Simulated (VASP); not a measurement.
# KPt (P-6m2) in VASP: notebook, part 2 of 2

VASP 6.6.1. Earlier steps stand in the parts before.

**4. Relaxation of the atoms, RPBE (atoms moved at random, drawn with an rms of 0.15 Å)**

INCAR

```
PREC = Low
ENCUT = 520
EDIFF = 1E-7
ISMEAR = 0
SIGMA = 0.05
LREAL = F
LASPH = T
NELM = 60
ALGO = Conjugate
ISIF = 2
LWAVE = F
LCHARG = F
GGA = RP
IBRION = 1
NSW = 40
EDIFFG = -0.005
```

KPOINTS

```
Automatic mesh
0
Gamma
  10 10 5
```

POSCAR

```
KPt
1.0
    3.0008472788      0.0000000000      0.0000000000
   -1.5004236394      2.5988099763      0.0000000000
    0.0000000000      0.0000000000      5.3455780000
Pt K
1 1
Selective dynamics
Direct
    0.6737630000      0.3087070000      0.0287220000  F F F
   -0.0236130000     -0.0290160000      0.4871570000  T T T
```

Potentials or basis: VASP PAW PBE potentials, release 64 (Pt, K_sv).

The run is started by

```console
$ cat potpaw_PBE.64/Pt/POTCAR potpaw_PBE.64/K_sv/POTCAR > POTCAR
$ mpirun -np 1 vasp_std > vasp.out
```

OUTCAR:

```text
PREC = Low
   ENCUT = 520
   EDIFF = 1E-7
   ISMEAR = 0
   LREAL = F
   LASPH = T
   NELM = 60
   ISIF = 2
   GGA = RP
   IBRION = 1
   NSW = 40
   EDIFFG = -0.005

 ion  position               nearest neighbor table
   1  0.674  0.309  0.029-   2 2.96   2 3.00   2 3.05   2 3.34   2 3.37   2 3.42
   2  0.976  0.971  0.487-   1 2.96   1 3.00   1 3.05   1 3.34   1 3.37   1 3.42

  LATTYP: Found a hexagonal cell.
 ALAT       =     3.0008472788
 C/A-ratio  =     1.7813562315

  Lattice vectors:

 A1 = (   3.0008472788,   0.0000000000,   0.0000000000)
 A2 = (  -1.5004236394,   2.5988099763,   0.0000000000)
 A3 = (   0.0000000000,   0.0000000000,   5.3455780000)

Analysis of symmetry for initial positions (statically):
=====================================================================
 Subroutine PRICEL returns:
 Original cell was already a primitive cell.

 Routine SETGRP: Setting up the symmetry group for a
 hexagonal supercell.

 Subroutine GETGRP returns: Found  1 space group operations
 (whereof  1 operations were pure point group operations)
 out of a pool of 24 trial point group operations.

The static configuration has the point symmetry C_1 .

Analysis of symmetry for dynamics (positions and initial velocities):
=====================================================================
 Subroutine PRICEL returns:
[... 359 lines left out ...]
  ext. energy  EPLUGINS =         0.00000000
  ---------------------------------------------------
  free energy    TOTEN  =        -5.68237974 eV

  energy without entropy =       -5.67944283  energy(sigma->0) =       -5.68091129

 E-fermi :   5.6179     XC(G=0): -10.4365

 val. band max:        5.5966843489   @ k =  -0.4000   0.3000   0.2000
 cond. band min:       5.6338947676   @ k =  -0.3000  -0.1000   0.4000
 fundamental gap:      0.0372104187
 Fermi energy:         5.6178922717

 k-point     1 :       0.0000    0.0000    0.0000
  band No.  band energies     occupation
      1     -26.8370      2.00000
      2     -10.0385      2.00000
      3      -9.1914      2.00000
      4      -9.1913      2.00000
      5      -0.7511      2.00000
      6       2.3452      2.00000
      7       3.2858      2.00000
      8       3.2859      2.00000
      9       4.6244      2.00000
     10       4.6255      2.00000
     11       7.3005      0.00000
     12       7.7584      0.00000
     13      11.3450      0.00000
[... 354 lines left out ...]
  band No.  band energies     occupation
      1     -26.5874      2.00000
      2     -10.3869      2.00000
      3      -9.7880      2.00000
      4      -9.5187      2.00000
      5       1.1149      2.00000
      6       2.7096      2.00000
      7       3.0542      2.00000
      8       3.2092      2.00000
      9       4.2578      2.00000
     10       4.6084      2.00000
     11       7.9438      0.00000
     12       9.0821      0.00000
     13      10.2660      0.00000

 [... further k-points ...]

------------------------ aborting loop because EDIFF is reached ----------------------------------------

  FORCE on cell =-STRESS in cart. coord.  units (eV):
  Direction    XX          YY          ZZ          XY          YZ          ZX
  --------------------------------------------------------------------------------------
  -------------------------------------------------------------------------------------
  Total        0.8363673      0.8381544      1.0228691     -0.0039869      0.0000988      0.0001667
  in kB       32.1436000     32.2122852     39.3113123     -0.1532253      0.0037954      0.0064068
  external PRESSURE =      34.5557325 kB  Pullay stress =       0.0000000 kB
[... 17 lines left out ...]
  FREE ENERGIE OF THE ION-ELECTRON SYSTEM (eV)
  ---------------------------------------------------
  free  energy   TOTEN  =        -5.6823797417 eV

  energy  without entropy=       -5.6794428131  energy(sigma->0) =       -5.68091128

 reached required accuracy - stopping structural energy minimisation
```

It took 15 min on 1 thread of Intel Xeon Platinum 8259CL at 2.50GHz (Skylake/Cascade Lake), shared host; peak memory 0.42 GiB.

The run converged, but some of its settings lie outside the range that counts as converged (typed here: PREC = Low; ALGO = Conjugate; IBRION = 1), so its numbers aren't taken as properties of the crystal.

Results:

```yaml
Free_energy: -5.6824 eV
Energy_gained_by_relaxing: 54.8 meV/atom
Ionic_steps: 19
Pressure_after_relaxing: 3.5 GPa
Band_gap_on_the_k_mesh: none (metal or under the smearing width)
```

Caveat: the PAW data sets were made with another functional, which shifts forces and pressure a little.

**5. The reference run**

An earlier run on the cell as given: functional PBE; potentials or basis VASP PAW PBE potentials, release 64 (Pt, K_sv); cutoff 520 eV; k mesh 10 × 10 × 5; occupations fermi-dirac, width 0.05 eV; no spin polarisation.

- Pressure: 0.5 GPa
- Band gap on the k mesh: none (metal or under the smearing width)

**6. Overview**

| task | level | potentials or basis | cell | cutoff (eV) | smearing | optimiser | gap on the mesh (eV) | pressure (GPa) |
| --- | --- | --- | --- | --- | --- | --- | --- | --- |
| single point | r2SCAN+D4 | VASP PAW PBE potentials, release 54 (Pt, K_sv) | as given | 520 | gaussian 0.05 eV | - | none | -2.7 |
| relaxation of cell and atoms | PBEsol | VASP PAW PBE potentials, release 64 (Pt, K_sv) | relaxed from: cell strained at random at fixed volume | 600 | methfessel-paxton 0.1 eV | vasp | none | 0.0 |
| single point | PBE | VASP PAW PBE potentials, release 64 (Pt, K_sv) | as given | 520 | fermi-dirac 0.05 eV | - | none | 0.5 |

Alike in all rows: no spin polarisation; k mesh 10 × 10 × 5.

Caveats: the PAW data sets were made with another functional, which shifts forces and pressure a little (some runs); pairwise dispersion overbinds metals, which lowers pressure and volume (some runs).

Total energies depend on the potentials used, so only differences within one code and one set of settings carry meaning.
